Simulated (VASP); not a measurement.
# PIr2 (Fm-3m) in VASP: single point with PBEsol

Aim: the single point of PIr2 with PBEsol.

Program: VASP 6.6.1. These are calculated values, not measurements. Logs are shortened: lines on timing, memory, paths and dates and some standing lists are left out, and cuts for length are marked.

**1. The cell of the first run**

The structure is cubic, space group Fm-3m (No. 225). The conventional cell has a = 5.587 Å, b = 5.587 Å, c = 5.587 Å, α = 90.00°, β = 90.00°, γ = 90.00°. P (site symmetry m-3m) has 8 Ir at 2.42 Å within 3.2 Å. Within 3.2 Å of Ir (site symmetry -43m) lie 4 P at 2.42 Å and 6 Ir at 2.79 Å.

**2. Single point, PBEsol (14.54 Å³/atom)**

File INCAR:

```
PREC = Accurate ; ENCUT = 560
EDIFF = 1E-6 ; ISMEAR = 0
SIGMA = 0.1 ; LREAL = F
LASPH = T ; NELM = 120
ALGO = Normal ; ISIF = 2
LWAVE = F ; LCHARG = T
GGA = PS ; LELF = T
LVHAR = T ; NBANDS = 26
GGA_COMPAT = F
```

File KPOINTS:

```
regular mesh
0
Gamma
  14 14 14
```

File POSCAR:

```
PIr2
1.0
    0.0000000000      2.7937333440      2.7937333440
    2.7937333440      0.0000000000      2.7937333440
    2.7937333440      2.7937333440      0.0000000000
P Ir
1 2
Direct
    0.0000000000      0.0000000000      0.0000000000
    0.2500000000      0.2500000000      0.2500000000
    0.7500000000      0.7500000000      0.7500000000
```

Potentials or basis: VASP PAW PBE potentials, release 64 (P, Ir_sv_GW).

Run with:

```sh
> cat potpaw_PBE.64/P/POTCAR potpaw_PBE.64/Ir_sv_GW/POTCAR > POTCAR
> mpirun -np 1 vasp_std > vasp.out
```

OUTCAR:

```text
PREC = Accurate
   ENCUT = 560
   EDIFF = 1E-6
   ISMEAR = 0
   LREAL = F
   LASPH = T
   NELM = 120
   ISIF = 2
   GGA = PS

 ion  position               nearest neighbor table
   1  0.000  0.000  0.000-   2 2.42   3 2.42   3 2.42   3 2.42   3 2.42   2 2.42   2 2.42   2 2.42

   2  0.250  0.250  0.250-   1 2.42   1 2.42   1 2.42   1 2.42   3 2.79   3 2.79   3 2.79   3 2.79
                             3 2.79   3 2.79
   3  0.750  0.750  0.750-   1 2.42   1 2.42   1 2.42   1 2.42   2 2.79   2 2.79   2 2.79   2 2.79
                             2 2.79   2 2.79

  LATTYP: Found a face centered cubic cell.
 ALAT       =     5.5874666880

  Lattice vectors:

 A1 = (   0.0000000000,   2.7937333440,   2.7937333440)
 A2 = (   2.7937333440,   0.0000000000,   2.7937333440)
 A3 = (   2.7937333440,   2.7937333440,   0.0000000000)

Analysis of symmetry for initial positions (statically):
=====================================================================
 Subroutine PRICEL returns:
 Original cell was already a primitive cell.

 Routine SETGRP: Setting up the symmetry group for a
 face centered cubic supercell.

 Subroutine GETGRP returns: Found 48 space group operations
 (whereof 48 operations were pure point group operations)
 out of a pool of 48 trial point group operations.

The static configuration has the point symmetry O_h .

Analysis of symmetry for dynamics (positions and initial velocities):
=====================================================================
 Subroutine PRICEL returns:
 Original cell was already a primitive cell.

 Routine SETGRP: Setting up the symmetry group for a
 face centered cubic supercell.

 Subroutine GETGRP returns: Found 48 space group operations
 (whereof 48 operations were pure point group operations)
 out of a pool of 48 trial point group operations.

The dynamic configuration has the point symmetry O_h .

 Subroutine INISYM returns: Found 48 space group operations
 (whereof 48 operations are pure point group operations),
 and found     1 'primitive' translations

----------------------------------------------------------------------------------------

                                     Primitive cell

  volume of cell :      43.6099

  direct lattice vectors                    reciprocal lattice vectors
     0.000000000  2.793733344  2.793733344    -0.178971984  0.178971984  0.178971984
     2.793733344  0.000000000  2.793733344     0.178971984 -0.178971984  0.178971984
     2.793733344  2.793733344  0.000000000     0.178971984  0.178971984 -0.178971984

  length of vectors
     3.950935585  3.950935585  3.950935585     0.309988570  0.309988570  0.309988570

  position of ions in fractional coordinates (direct lattice)
     0.000000000  0.000000000  0.000000000
     0.250000000  0.250000000  0.250000000
     0.750000000  0.750000000  0.750000000

  ion indices of the primitive-cell ions
   primitive index   ion index
                 1           1
                 2           2
                 3           3

----------------------------------------------------------------------------------------

 KPOINTS: regular mesh

Automatic generation of k-mesh.
 Grid dimensions read from file:
 generate k-points for:   14   14   14

 Generating k-lattice:

  Cartesian coordinates                     Fractional coordinates (reciprocal lattice)
    -0.012783713  0.012783713  0.012783713     0.071428571  0.000000000  0.000000000
     0.012783713 -0.012783713  0.012783713     0.000000000  0.071428571  0.000000000
     0.012783713  0.012783713 -0.012783713     0.000000000  0.000000000  0.071428571

  Length of vectors
     0.022142041  0.022142041  0.022142041

  Shift w.r.t. Gamma in fractional coordinates (k-lattice)
     0.000000000  0.000000000  0.000000000

 Subroutine IBZKPT returns following result:
 ===========================================

 Found    104 irreducible k-points:

 Following reciprocal coordinates:
            Coordinates               Weight
  0.000000  0.000000  0.000000      1.000000
  0.071429  0.000000  0.000000      8.000000
  0.142857  0.000000  0.000000      8.000000
  0.214286  0.000000  0.000000      8.000000
  0.285714  0.000000  0.000000      8.000000
  0.357143  0.000000  0.000000      8.000000
[... 16 lines left out ...]
  0.214286  0.142857  0.000000     24.000000
  0.285714  0.142857  0.000000     24.000000
 [... further k-points ...]
   k-points           NKPTS =    104   k-points in BZ     NKDIM =    104   number of bands    NBANDS=     26
   number of dos      NEDOS =    301   number of ions     NIONS =      3
   total plane-waves  NPLWV =  27000
   dimension x,y,z NGX =    30 NGY =   30 NGZ =   30
   dimension x,y,z NGXF=    60 NGYF=   60 NGZF=   60
   ions per type =               1   2
   NGX,Y,Z   is equivalent  to a cutoff of  12.62, 12.62, 12.62 a.u.
   NGXF,Y,Z  is equivalent  to a cutoff of  25.25, 25.25, 25.25 a.u.
 SYSTEM =  unknown system
   PREC   = accura    normal or accurate (medium, high low for compatibility)
   ISTART =      0    job   : 0-new  1-cont  2-samecut
   ICHARG =      2    charge: 1-file 2-atom 10-const
   ISPIN  =      1    spin polarized calculation?
   LNONCOLLINEAR =      F non collinear calculations
   LSORBIT =      F    spin-orbit coupling
   LASPH  =      T    aspherical Exc in radial PAW
   ENCUT  =  560.0 eV  41.16 Ry    6.42 a.u.   7.62  7.62  7.62*2*pi/ulx,y,z
   NELM   =    120;   NELMIN=  2; NELMDL= -5     # of ELM steps
   EDIFF  = 0.1E-05   stopping-criterion for ELM
   LREAL  =      F    real-space projection
   EDIFFG = 0.1E-04   stopping-criterion for IOM
   NSW    =      0    number of steps for IOM
   IBRION =     -1    ionic relax: 0-MD 1-quasi-New 2-CG
   NFREE  =      0    steps in history (QN), initial steepest desc. (CG)
   ISIF   =      2    stress and relaxation
   ISYM   =      2    0-nonsym 1-usesym 2-fastsym
   POTIM  = 0.5000    time-step for ionic-motion
   TEBEG  =    0.0;   TEEND  =   0.0 temperature during run
   PSTRESS=    0.0 pullay stress
   NELECT =      39.0000    total number of electrons
   NUPDOWN=      -1.0000    fix difference up-down
   EMIN   =  10.00;   EMAX   =-10.00  energy-range for DOS
   EFERMI =   0.00;   METHOD = LEGACY
   ISMEAR =     0;   SIGMA  =   0.10  broadening in eV -4-tet -1-fermi 0-gaus
   EFERMI_NEDOS =   21; number of points for ismear=-14 and -15
   IALGO  =     38    algorithm
   IMIX   =      4    mixing-type and parameters
     AMIX     =   0.40;   BMIX     =  1.00
     AMIX_MAG =   1.60;   BMIX_MAG =  1.00
  volume/ion in A,a.u.               =      14.54        98.10
  Fermi-wavevector in a.u.,A,eV,Ry     =   1.577253  2.980576 33.847590  2.487728
  Thomas-Fermi vector in A             =   2.677963
   LORBIT       =      0    0 simple, 1 ext, 2 COOP (PROOUT), +10 PAW based schemes
   GGA     = PS    functional components
   LHFCALC =     F    Hartree Fock is set to
   AEXX    =    0.0000 exact exchange contribution
   IVDW    =     0    specifies the selected vdW correction
   LEPSILON=     F    determine dielectric tensor
   LRPA    =     F    only Hartree local field effects (RPA)
 non-spin polarized calculation
 Gauss-broadening in eV      SIGMA  =   0.10
  energy-cutoff  :      560.00
  volume of cell :       43.61
 maximum number of plane-waves:      1363
   NGX = 15   NGY = 15   NGZ = 15

 number of electron      39.0000001 magnetization

 Free energy of the ion-electron system (eV)
  ---------------------------------------------------
  ext. energy  EPLUGINS =         0.00000000
  ---------------------------------------------------
  free energy    TOTEN  =       -27.83798734 eV

  energy without entropy =      -27.83457739  energy(sigma->0) =      -27.83628237

 E-fermi :  11.0145     XC(G=0): -13.3278

 val. band max:       10.9865785822   @ k =   0.3571   0.1429   0.0000
 cond. band min:      11.0194747864   @ k =  -0.1429   0.0714   0.0000
 fundamental gap:      0.0328962041
 Fermi energy:        11.0145084986

 k-point     1 :       0.0000    0.0000    0.0000
  band No.  band energies     occupation
      1     -81.2451      2.00000
      2     -81.1996      2.00000
      3     -38.1927      2.00000
      4     -38.1927      2.00000
      5     -38.1927      2.00000
      6     -37.9376      2.00000
[... 18 lines left out ...]
     25      15.9310      0.00000
     26      15.9310      0.00000

 k-point     2 :       0.0714    0.0000    0.0000
  band No.  band energies     occupation
      1     -81.2434      2.00000
      2     -81.1998      2.00000
      3     -38.1895      2.00000
      4     -38.1895      2.00000
      5     -38.1895      2.00000
      6     -37.9406      2.00000
[... 18 lines left out ...]
     25      16.3068      0.00000
     26      16.3068      0.00000

 k-point     3 :       0.1429    0.0000    0.0000
  band No.  band energies     occupation
      1     -81.2420      2.00000
      2     -81.2012      2.00000
      3     -38.1815      2.00000
      4     -38.1803      2.00000
      5     -38.1803      2.00000
      6     -37.9523      2.00000
[... 18 lines left out ...]
     25      17.0434      0.00000
     26      17.0434      0.00000

 k-point     4 :       0.2143    0.0000    0.0000
  band No.  band energies     occupation
      1     -81.2395      2.00000
      2     -81.2040      2.00000
      3     -38.1688      2.00000
      4     -38.1657      2.00000
      5     -38.1657      2.00000
      6     -37.9703      2.00000
[... 18 lines left out ...]
     25      17.8125      0.00000
     26      17.8125      0.00000
[... 496 lines left out ...]
      1     -81.2416      2.00000
      2     -81.2017      2.00000
      3     -38.1990      2.00000
      4     -38.1990      2.00000
      5     -38.1343      2.00000
      6     -38.0009      2.00000
[... 18 lines left out ...]
     25      17.1575      0.00000
     26      17.1575      0.00000

 k-point    23 :       0.2143    0.1429    0.0000
  band No.  band energies     occupation
      1     -81.2398      2.00000
      2     -81.2036      2.00000
      3     -38.1993      2.00000
      4     -38.1989      2.00000
      5     -38.1062      2.00000
      6     -38.0319      2.00000
[... 18 lines left out ...]
     25      17.7092      0.00000
     26      17.7256      0.00000

 k-point    24 :       0.2857    0.1429    0.0000
  band No.  band energies     occupation
      1     -81.2370      2.00000
      2     -81.2063      2.00000
      3     -38.1936      2.00000
      4     -38.1923      2.00000
      5     -38.0758      2.00000
      6     -38.0645      2.00000
[... 18 lines left out ...]
     25      18.2861      0.00000
     26      18.2987      0.00000

 [... further k-points ...]
[... 5 lines left out ...]
  --------------------------------------------------------------------------------------
  -------------------------------------------------------------------------------------
  Total       -2.5897330     -2.5897330     -2.5897330      0.0000000      0.0000000      0.0000000
  in kB      -95.1438495    -95.1438495    -95.1438495      0.0000000      0.0000000      0.0000000
  external PRESSURE =     -95.1438495 kB  Pullay stress =       0.0000000 kB

 VOLUME and BASIS-vectors are now :
 -----------------------------------------------------------------------------
  energy-cutoff  :      560.00
  volume of cell :       43.61
      direct lattice vectors                 reciprocal lattice vectors
     0.000000000  2.793733344  2.793733344    -0.178971984  0.178971984  0.178971984
     2.793733344  0.000000000  2.793733344     0.178971984 -0.178971984  0.178971984
     2.793733344  2.793733344  0.000000000     0.178971984  0.178971984 -0.178971984

 POSITION                                       TOTAL-FORCE (eV/Angst)
 -----------------------------------------------------------------------------------
      0.00000      0.00000      0.00000        -0.000000     -0.000000     -0.000000
      1.39687      1.39687      1.39687        -0.000000      0.000000      0.000000
      4.19060      4.19060      4.19060         0.000000     -0.000000     -0.000000
 -----------------------------------------------------------------------------------
    total drift:                               -0.000000      0.000000      0.000000

  FREE ENERGIE OF THE ION-ELECTRON SYSTEM (eV)
  ---------------------------------------------------
  free  energy   TOTEN  =       -27.8379873372 eV

  energy  without entropy=      -27.8345773935  energy(sigma->0) =      -27.83628237
```

It took 2 min on 1 thread of AMD EPYC 7R43 (Zen 3), shared host; peak memory 0.22 GiB.

What came out:

```
Free energy            : -27.8380 eV
Pressure               : -9.5 GPa
Band gap on the k mesh : zero (an odd number of electrons rules out a gap without spin polarisation)
```

Caveat: the cell stands under tension; the PAW data sets were made with another functional, which shifts forces and pressure a little; spin-orbit coupling is left out, which moves the levels of the heavy elements.

The gap in the log of VASP goes by the Fermi energy; the results here count the filled bands.